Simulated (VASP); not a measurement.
# CsEuCl3 (P4mm) in VASP: single point with LDA+U

Aim: the single point of CsEuCl3 with LDA+U.

All numbers are computed with VASP 6.6.1; they aren't measurements. Logs are shortened: lines on timing, memory, paths and dates and some standing lists are left out, and cuts for length are marked.

## 1. The cell of the first run

It takes space group P4mm (No. 99, tetragonal). Conventional cell: a = 5.588 Å, b = 5.588 Å, c = 5.619 Å, α = 90.00°, β = 90.00°, γ = 90.00°. Within 5.2 Å of Cs (site symmetry 4mm) lie 12 Cl at 3.95 to 3.96 Å and 8 Eu at 4.81 to 4.89 Å. Eu (site symmetry 4mm) has 6 Cl at 2.60 to 3.02 Å within 3.4 Å. Cl (site symmetry 4mm) has 2 Eu at 2.60 to 3.02 Å within 3.4 Å. Cl (site symmetry 2mm) has 2 Eu at 2.79 Å within 3.7 Å.

## 2. Single point, LDA+U, collinear spin, ferromagnetic start

INCAR reads:

```
SYSTEM = CsEuCl3
ALGO     = Normal         ! electronic algorithm
EDIFF    = 1E-6           ! SCF threshold, eV
ENCUT    = 520            ! plane-wave cutoff, eV
GGA      = CA             ! functional
ISIF     = 2              ! what is computed and relaxed
ISMEAR   = 0              ! smearing method
ISPIN    = 2              ! spin polarisation
LASPH    = .TRUE.         ! aspherical terms in the spheres
LCHARG   = .TRUE.         ! write CHGCAR
LDAU     = .TRUE.         ! DFT+U
LDAUJ    = 0 0 0        
LDAUL    = -1 3 -1        ! shell
LDAUPRINT= 1            
LDAUTYPE = 2            
LDAUU    = 0 8 0          ! U, eV
LELF     = .TRUE.         ! ELF
LMAXMIX  = 6              ! l up to which the mixer works
LORBIT   = 11             ! projections on sites
LREAL    = .FALSE.        ! projectors in reciprocal space
LVHAR    = .TRUE.       
LWAVE    = .FALSE.        ! write WAVECAR
MAGMOM   = 0 7 0 0 0      ! initial moments
NBANDS   = 36             ! bands
NELM     = 150            ! most SCF steps
PREC     = Accurate       ! precision mode
SIGMA    = 0.05           ! smearing width, eV
```

KPOINTS reads:

```
k-points
0
G
  4 4 4
  0 0 0
```

POSCAR reads:

```
CsEuCl3
1.0
    5.5880004700      0.0000000000      0.0000000000
    0.0000000000      5.5880004700      0.0000000000
    0.0000000000      0.0000000000      5.6190004700
Cs Eu Cl
1 1 3
Direct
    0.0000000000      0.0000000000      0.0000000000
    0.5000000000      0.5000000000      0.5120000000
    0.5000000000      0.5000000000      0.9740000000
    0.0000000000      0.5000000000      0.5000000000
    0.5000000000      0.0000000000      0.5000000000
```

Potentials or basis: VASP PAW PBE potentials, release 64 (Cs_sv, Eu, Cl).

Run with:

```bash
$ cat potpaw_PBE.64/Cs_sv/POTCAR potpaw_PBE.64/Eu/POTCAR potpaw_PBE.64/Cl/POTCAR > POTCAR
$ mpirun -np 1 vasp_std > vasp.out
```

OUTCAR:

```text
SYSTEM = CsEuCl3
   EDIFF = 1E-6
   ENCUT = 520
   GGA = CA
   ISIF = 2
   ISMEAR = 0
   ISPIN = 2
   LASPH = .TRUE.
   LORBIT = 11
   LREAL = .FALSE.
   NELM = 150
   PREC = Accurate

 ion  position               nearest neighbor table
   1  0.000  0.000  0.000-
   2  0.500  0.500  0.512-   3 2.60   4 2.79   5 2.79   5 2.79   4 2.79   3 3.02
   3  0.500  0.500  0.974-   2 2.60   2 3.02
   4  0.000  0.500  0.500-   2 2.79   2 2.79
   5  0.500  0.000  0.500-   2 2.79   2 2.79

  LATTYP: Found a simple tetragonal cell.
 ALAT       =     5.5880004700
 C/A-ratio  =     1.0055476015

  Lattice vectors:

 A1 = (   5.5880004700,   0.0000000000,   0.0000000000)
 A2 = (   0.0000000000,   5.5880004700,   0.0000000000)
 A3 = (   0.0000000000,   0.0000000000,   5.6190004700)

Analysis of symmetry for initial positions (statically):
=====================================================================
 Subroutine PRICEL returns:
 Original cell was already a primitive cell.

 Routine SETGRP: Setting up the symmetry group for a
 simple tetragonal supercell.

 Subroutine GETGRP returns: Found  8 space group operations
 (whereof  8 operations were pure point group operations)
 out of a pool of 16 trial point group operations.

The static configuration has the point symmetry C_4v.

Analysis of symmetry for dynamics (positions and initial velocities):
=====================================================================
 Subroutine PRICEL returns:
 Original cell was already a primitive cell.

 Routine SETGRP: Setting up the symmetry group for a
 simple tetragonal supercell.

 Subroutine GETGRP returns: Found  8 space group operations
 (whereof  8 operations were pure point group operations)
 out of a pool of 16 trial point group operations.

The dynamic configuration has the point symmetry C_4v.

Analysis of structural, dynamic, and magnetic symmetry:
=====================================================================
 Subroutine PRICEL returns:
 Original cell was already a primitive cell.

 Routine SETGRP: Setting up the symmetry group for a
 simple tetragonal supercell.
[... 185 lines left out ...]
  o =  0.9819  v =  0.0000 -0.0000  0.0000 -0.0000  0.6378  0.0000 -0.7702  0.0000  0.0000  0.0000  0.0000  0.0000  0.0000  0.0000      0.0000  0.0000  0.0000  0.0000  0.0000  0.0000  0.0000  0.0000  0.0000  0.0000  0.0000  0.0000  0.0000  0.0000
  o =  0.9819  v = -0.7702  0.0000 -0.6378  0.0000  0.0000 -0.0000  0.0000  0.0000  0.0000  0.0000  0.0000  0.0000  0.0000  0.0000      0.0000  0.0000  0.0000  0.0000  0.0000  0.0000  0.0000  0.0000  0.0000  0.0000  0.0000  0.0000  0.0000  0.0000

 number of electron      46.9999990 magnetization       6.9999994

 Free energy of the ion-electron system (eV)
  ---------------------------------------------------
  ext. energy  EPLUGINS =         0.00000000
  ---------------------------------------------------
  free energy    TOTEN  =       -29.55800269 eV

  energy without entropy =      -29.55800269  energy(sigma->0) =      -29.55800269

 E-fermi :   0.7209     XC(G=0):  -8.3392

 val. band max:        0.4673106275   @ k =   0.0000   0.0000   0.0000
 cond. band min:       3.2966632873   @ k =   0.0000   0.0000   0.0000
 fundamental gap:      2.8293526598
 Fermi energy:         0.7209099327

 spin component 1

 k-point     1 :       0.0000    0.0000    0.0000
  band No.  band energies     occupation
      1     -37.7563      1.00000
      2     -20.5447      1.00000
      3     -17.1349      1.00000
      4     -17.0255      1.00000
      5     -17.0255      1.00000
      6     -13.9195      1.00000
[... 673 lines left out ...]
     34       6.5564      0.00000
     35       7.3545      0.00000
 Fermi energy:         0.7209099327

 spin component 2

 k-point     1 :       0.0000    0.0000    0.0000
  band No.  band energies     occupation
      1     -34.9102      1.00000
      2     -20.5444      1.00000
      3     -15.2252      1.00000
      4     -14.9833      1.00000
      5     -14.9833      1.00000
      6     -13.8910      1.00000
[... 673 lines left out ...]
     34       9.4894      0.00000
     35       9.5011      0.00000
 [bands above 35 left out]

------------------------ aborting loop because EDIFF is reached ----------------------------------------

  FORCE on cell =-STRESS in cart. coord.  units (eV):
  Direction    XX          YY          ZZ          XY          YZ          ZX
  --------------------------------------------------------------------------------------
  -------------------------------------------------------------------------------------
  Total       -1.4527628     -1.4527628     -0.3173829      0.0000000      0.0000000      0.0000000
  in kB      -13.2657972    -13.2657972     -2.8981591      0.0000000      0.0000000      0.0000000
  external PRESSURE =      -9.8099178 kB  Pullay stress =       0.0000000 kB

 VOLUME and BASIS-vectors are now :
 -----------------------------------------------------------------------------
  energy-cutoff  :      520.00
  volume of cell :      175.46
      direct lattice vectors                 reciprocal lattice vectors
     5.588000470  0.000000000  0.000000000     0.178954888  0.000000000  0.000000000
     0.000000000  5.588000470  0.000000000     0.000000000  0.178954888  0.000000000
     0.000000000  0.000000000  5.619000470     0.000000000  0.000000000  0.177967595

 POSITION                                       TOTAL-FORCE (eV/Angst)
 -----------------------------------------------------------------------------------
      0.00000      0.00000      0.00000         0.000000      0.000000     -0.007574
      2.79400      2.79400      2.87693         0.000000      0.000000     -1.086704
      2.79400      2.79400      5.47291         0.000000     -0.000000      1.218893
      0.00000      2.79400      2.80950        -0.000000      0.000000     -0.062307
      2.79400      0.00000      2.80950         0.000000      0.000000     -0.062307
 -----------------------------------------------------------------------------------
    total drift:                                0.000000     -0.000000     -0.000417

  FREE ENERGIE OF THE ION-ELECTRON SYSTEM (eV)
  ---------------------------------------------------
  free  energy   TOTEN  =       -29.5580026920 eV

  energy  without entropy=      -29.5580026920  energy(sigma->0) =      -29.55800269

 total charge

# of ion       s       p       d       f       tot
--------------------------------------------------
    1        1.880   4.664   0.013   0.000   6.558
    2        2.023   5.745   0.259   6.872  14.900
    3        1.577   3.518   0.000   0.000   5.095
    4        1.575   3.512   0.000   0.000   5.088
    5        1.575   3.512   0.000   0.000   5.088
--------------------------------------------------
tot          8.631  20.952   0.272   6.872  36.727

 magnetization (x)

# of ion       s       p       d       f       tot
--------------------------------------------------
    1        0.000   0.000   0.000   0.000   0.000
    2       -0.010  -0.093   0.030   6.843   6.770
    3       -0.002  -0.015   0.000   0.000  -0.017
    4       -0.001  -0.015   0.000   0.000  -0.016
    5       -0.001  -0.015   0.000   0.000  -0.016
--------------------------------------------------
tot         -0.015  -0.137   0.030   6.843   6.720
```

OSZICAR:

```text
N       E                     dE             d eps       ncg     rms          rms(c)
DAV:   1     0.409615186434E+03    0.40962E+03   -0.18770E+04  3828   0.376E+03
DAV:   2     0.516809295929E+02   -0.35793E+03   -0.31387E+03  4144   0.620E+02
DAV:   3    -0.170706167889E+02   -0.68752E+02   -0.67947E+02  4108   0.164E+02
DAV:   4    -0.225998828199E+02   -0.55293E+01   -0.55109E+01  4972   0.371E+01
DAV:   5    -0.232299573490E+02   -0.63007E+00   -0.62947E+00  4432   0.112E+01    0.348E+01
DAV:   6    -0.287738743857E+02   -0.55439E+01   -0.34766E+00  4468   0.440E+01    0.209E+01
DAV:   7    -0.294941649354E+02   -0.72029E+00   -0.34885E+00  3912   0.118E+02    0.165E+01
DAV:   8    -0.295814685422E+02   -0.87304E-01   -0.70563E-01  4520   0.386E+00    0.895E+00
DAV:   9    -0.295562473921E+02    0.25221E-01   -0.10156E-01  4784   0.369E+00    0.403E+00
DAV:  10    -0.295593513073E+02   -0.31039E-02   -0.23988E-02  4872   0.195E+00    0.157E+00
DAV:  11    -0.295587514483E+02    0.59986E-03   -0.10997E-02  4808   0.761E-01    0.119E+00
DAV:  12    -0.295585504741E+02    0.20097E-03   -0.97733E-04  4952   0.224E-01    0.570E-01
DAV:  13    -0.295581628685E+02    0.38761E-03   -0.52279E-04  4248   0.162E-01    0.318E-01
DAV:  14    -0.295579996811E+02    0.16319E-03   -0.32419E-04  4728   0.225E-01    0.145E-01
DAV:  15    -0.295580020247E+02   -0.23436E-05   -0.86779E-05  4256   0.566E-02    0.106E-01
DAV:  16    -0.295580026920E+02   -0.66733E-06   -0.96624E-06  3368   0.318E-02
   1 F= -.29558003E+02 E0= -.29558003E+02  d E =-.331394E-14  mag=     7.0000
```

stdout:

```text
POSCAR found type information on POSCAR CsEuCl
 POSCAR found :  3 types and       5 ions
 scaLAPACK will be used
 -----------------------------------------------------------------------------
|                                                                             |
|                                                                             |
|     You enforced a specific xc type in the INCAR file but a different       |
|     I HOPE YOU KNOW WHAT YOU ARE DOING!                                     |
|                                                                             |
 -----------------------------------------------------------------------------

 LDA part: xc-table for (Slater(with rela. corr.)+CA(PZ))
 , standard interpolation
 POSCAR, INCAR and KPOINTS ok, starting setup
 FFT: planning ... GRIDC
 FFT: planning ... GRID_SOFT
 FFT: planning ... GRID
 WAVECAR not read
 entering main loop
```

Run time: 4.6 min. Hardware: 1 thread of Intel Xeon Platinum 8259CL at 2.50GHz (Skylake/Cascade Lake), shared host; peak memory 0.35 GiB.

Results:

| Property | Result |
| --- | --- |
| Free energy | -29.5580 eV |
| Pressure | -1.0 GPa |
| Largest force | 1.219 eV/Å |
| Band gap on the k mesh | 2.83 eV |
| Net moment | 7.00 μB per cell |
| Site moments | Cs +0.00; Eu +6.77; Cl -0.02 μB |
| Valence electrons inside the program's atomic spheres | Cs 6.56; Eu 14.90; Cl 5.09 |

Forces on the atoms (eV/Å):
```
Cs   0.000  0.000 -0.008
Eu   0.000  0.000 -1.087
Cl   0.000  0.000  1.219
Cl   0.000  0.000 -0.062
Cl   0.000  0.000 -0.062
```

Eigenvalues of the final occupation matrices:
```
    site  spin  trace                         eigenvalues
site 2 f     1   6.87  0.98 0.98 0.98 0.98 0.98 0.98 0.98
site 2 f     2   0.02  0.00 0.00 0.00 0.00 0.00 0.00 0.00
```

Caveat: the PAW data sets were made with another functional, which shifts forces and pressure a little; spin-orbit coupling is left out, which moves the levels of the heavy elements; a cell with one magnetic atom can't hold antiferromagnetic order, which such compounds often take.
